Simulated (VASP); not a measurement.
# TlIn (R-3m) in VASP: further runs, part 2 of 2

VASP 6.6.1.

## (5) Single point, PBEsol (uniaxial strain along c: -4.0 %, then relaxed in part)

Contents of INCAR:

```
PREC = Accurate
ENCUT = 520
EDIFF = 1E-6
ISMEAR = 0
SIGMA = 0.1
LREAL = False
LASPH = True
NELM = 60
ALGO = Fast
ISIF = 2
LWAVE = False
LCHARG = False
GGA = PS
NBANDS = 48
```

Contents of KPOINTS:

```
regular mesh
0
Gamma
  12 12 2
```

Contents of POSCAR:

```
TlIn
1.0
    3.4120473976      0.0000000000      0.0000000000
   -1.7060236988      2.9549197253      0.0000000000
    0.0000000000      0.0000000000     15.8742203073
Tl In
3 3
Direct
    0.6666666667      0.3333333333      0.8333333333
    0.3333333333      0.6666666667      0.1666666667
    0.0000000000      0.0000000000      0.5000000000
    0.0000000000      0.0000000000      0.0000000000
    0.6666666667      0.3333333333      0.3333333333
    0.3333333333      0.6666666667      0.6666666667
```

Potentials or basis: VASP PAW PBE potentials, release 64 (Tl_d, In_d).

On the command line:

```
$ cat potpaw_PBE.64/Tl_d/POTCAR potpaw_PBE.64/In_d/POTCAR > POTCAR
$ mpirun -np 1 vasp_std > vasp.out
```

OUTCAR:

```text
PREC = Accurate
   ENCUT = 520
   EDIFF = 1E-6
   ISMEAR = 0
   LREAL = False
   LASPH = True
   NELM = 60
   ISIF = 2
   GGA = PS

 ion  position               nearest neighbor table
   1  0.667  0.333  0.833-   6 3.30   6 3.30   6 3.30   4 3.30   4 3.30   4 3.30
   2  0.333  0.667  0.167-   5 3.30   5 3.30   5 3.30   4 3.30   4 3.30   4 3.30
   3  0.000  0.000  0.500-   5 3.30   6 3.30   5 3.30   6 3.30   5 3.30   6 3.30
   4  0.000  0.000  0.000-   1 3.30   2 3.30   1 3.30   2 3.30   1 3.30   2 3.30
   5  0.667  0.333  0.333-   2 3.30   2 3.30   2 3.30   3 3.30   3 3.30   3 3.30
   6  0.333  0.667  0.667-   1 3.30   1 3.30   1 3.30   3 3.30   3 3.30   3 3.30

  LATTYP: Found a hexagonal cell.
 ALAT       =     3.4120473976
 C/A-ratio  =     4.6524032223

  Lattice vectors:

 A1 = (   3.4120473976,   0.0000000000,   0.0000000000)
 A2 = (  -1.7060236988,   2.9549197253,   0.0000000000)
 A3 = (   0.0000000000,   0.0000000000,  15.8742203073)

Analysis of symmetry for initial positions (statically):
=====================================================================
 Subroutine PRICEL returns following result:

  LATTYP: Found a trigonal (rhomboedric) cell.
 ALAT       =     5.6462088836
 COS(alpha) =     0.8174061131

  Lattice vectors:

 A1 = (   1.7060236991,  -0.9849732420,  -5.2914067702)
 A2 = (  -1.7060236995,  -0.9849732414,  -5.2914067670)
 A3 = (   0.0000000003,   1.9699464833,  -5.2914067702)

   3 primitive cells build up your supercell.

 Routine SETGRP: Setting up the symmetry group for a
 hexagonal supercell.

 Subroutine GETGRP returns: Found 12 space group operations
 (whereof 12 operations were pure point group operations)
 out of a pool of 24 trial point group operations.

The static configuration has the point symmetry D_3d.

Analysis of symmetry for dynamics (positions and initial velocities):
[... 144 lines left out ...]
  Fermi-wavevector in a.u.,A,eV,Ry     =   1.288315  2.434562 22.582337  1.659755
  Thomas-Fermi vector in A             =   2.420276
   LORBIT       =      0    0 simple, 1 ext, 2 COOP (PROOUT), +10 PAW based schemes
   GGA     = PS    functional components
   LHFCALC =     F    Hartree Fock is set to
   AEXX    =    0.0000 exact exchange contribution
   IVDW    =     0    specifies the selected vdW correction
   LEPSILON=     F    determine dielectric tensor
   LRPA    =     F    only Hartree local field effects (RPA)
 non-spin polarized calculation
 RMM-DIIS sequential band-by-band and
 Gauss-broadening in eV      SIGMA  =   0.10
  energy-cutoff  :      520.00
  volume of cell :      160.05
 maximum number of plane-waves:      4337
 NGX is ok and might be reduce to    28
   NGX = 13   NGY = 13   NGZ = 59

 number of electron      78.0000022 magnetization

 Free energy of the ion-electron system (eV)
  ---------------------------------------------------
  ext. energy  EPLUGINS =         0.00000000
  ---------------------------------------------------
  free energy    TOTEN  =       -16.73206920 eV

  energy without entropy =      -16.71723025  energy(sigma->0) =      -16.72464972

 E-fermi :   7.0830     XC(G=0): -10.5147

 val. band max:        7.0463935759   @ k =   0.4167   0.0833   0.5000
 cond. band min:       7.0878003433   @ k =   0.3333   0.3333   0.0000
 fundamental gap:      0.0414067673
 Fermi energy:         7.0830468257

 k-point     1 :       0.0000    0.0000    0.0000
  band No.  band energies     occupation
      1      -7.4218      2.00000
      2      -7.4100      2.00000
      3      -7.4100      2.00000
      4      -7.3507      2.00000
      5      -7.3507      2.00000
      6      -7.3474      2.00000
[... 1213 lines left out ...]
     47      12.5403      0.00000
     48      13.0327      0.00000

 [... further k-points ...]

------------------------ aborting loop because EDIFF is reached ----------------------------------------

  FORCE on cell =-STRESS in cart. coord.  units (eV):
  Direction    XX          YY          ZZ          XY          YZ          ZX
  --------------------------------------------------------------------------------------
  -------------------------------------------------------------------------------------
  Total       -0.0940143     -0.0940143      1.8505948     -0.0000000      0.0000000      0.0000000
  in kB       -0.9411342     -0.9411342     18.5254504     -0.0000000      0.0000000      0.0000000
  external PRESSURE =       5.5477274 kB  Pullay stress =       0.0000000 kB

 VOLUME and BASIS-vectors are now :
 -----------------------------------------------------------------------------
  energy-cutoff  :      520.00
  volume of cell :      160.05
      direct lattice vectors                 reciprocal lattice vectors
     3.412047398  0.000000000  0.000000000     0.293079164  0.169209334  0.000000000
    -1.706023699  2.954919725  0.000000000     0.000000000  0.338418669  0.000000000
     0.000000000  0.000000000 15.874220307     0.000000000  0.000000000  0.062995220

 POSITION                                       TOTAL-FORCE (eV/Angst)
 -----------------------------------------------------------------------------------
      1.70602      0.98497     13.22852         0.000000      0.000000      0.000000
     -0.00000      1.96995      2.64570        -0.000000     -0.000000     -0.000000
      0.00000      0.00000      7.93711        -0.000000     -0.000000     -0.000000
      0.00000      0.00000      0.00000         0.000000     -0.000000     -0.000000
      1.70602      0.98497      5.29141        -0.000000     -0.000000      0.000000
     -0.00000      1.96995     10.58281         0.000000     -0.000000     -0.000000
 -----------------------------------------------------------------------------------
    total drift:                               -0.000000      0.000000      0.000000

  FREE ENERGIE OF THE ION-ELECTRON SYSTEM (eV)
  ---------------------------------------------------
  free  energy   TOTEN  =       -16.7320691967 eV

  energy  without entropy=      -16.7172302494  energy(sigma->0) =      -16.72464972
```

It took 21 min on 1 thread of Intel Xeon 8259CL, shared host; peak memory 0.43 GiB.

Results:

```
Free energy            : -16.7321 eV
Pressure               : 0.6 GPa
Band gap on the k mesh : zero (bands 39 and 40 overlap by 5.74 eV)
```

Caveat: the cell differs from its parent crystal (uniaxial strain along c: -4.0 %, then relaxed in part); the PAW data sets were made with another functional, which shifts forces and pressure a little; spin-orbit coupling is left out, which moves the levels of the heavy elements.

## (6) Overview

| cell | further INCAR settings | gap on the mesh (eV) | pressure (GPa) |
| --- | --- | --- | --- |
| a = 3.412, b = 3.412, c = 15.544 Å, angles 90.0, 90.0, 120.0°, 6 atoms | ALGO = Fast; EDIFF = 1e-07; NBANDS = 48 | none | 1.6 |
| a = 3.396, b = 3.396, c = 15.874 Å, angles 90.0, 90.0, 120.0°, 6 atoms | ALGO = Fast; EDIFF = 1e-06; NBANDS = 48 | none | 1.0 |
| a = 3.441, b = 3.441, c = 15.544 Å, angles 90.0, 90.0, 120.0°, 6 atoms | ALGO = Fast; EDIFF = 1e-06; NBANDS = 48 | none | 1.1 |
| a = 3.412, b = 3.412, c = 15.874 Å, angles 90.0, 90.0, 120.0°, 6 atoms | ALGO = Fast; EDIFF = 1e-06; NBANDS = 48 | none | 0.6 |

Alike in all rows: task single point; level PBEsol; potentials or basis VASP PAW PBE potentials, release 64 (Tl_d, In_d); no spin polarisation; k mesh 12 × 12 × 2; cutoff (eV) 520; smearing gaussian 0.1 eV.

Caveats: the PAW data sets were made with another functional, which shifts forces and pressure a little; spin-orbit coupling is left out, which moves the levels of the heavy elements.

Absolute energies hang on the potentials; compare differences alone.

The gap in the log of VASP goes by the Fermi energy; the results here count the filled bands.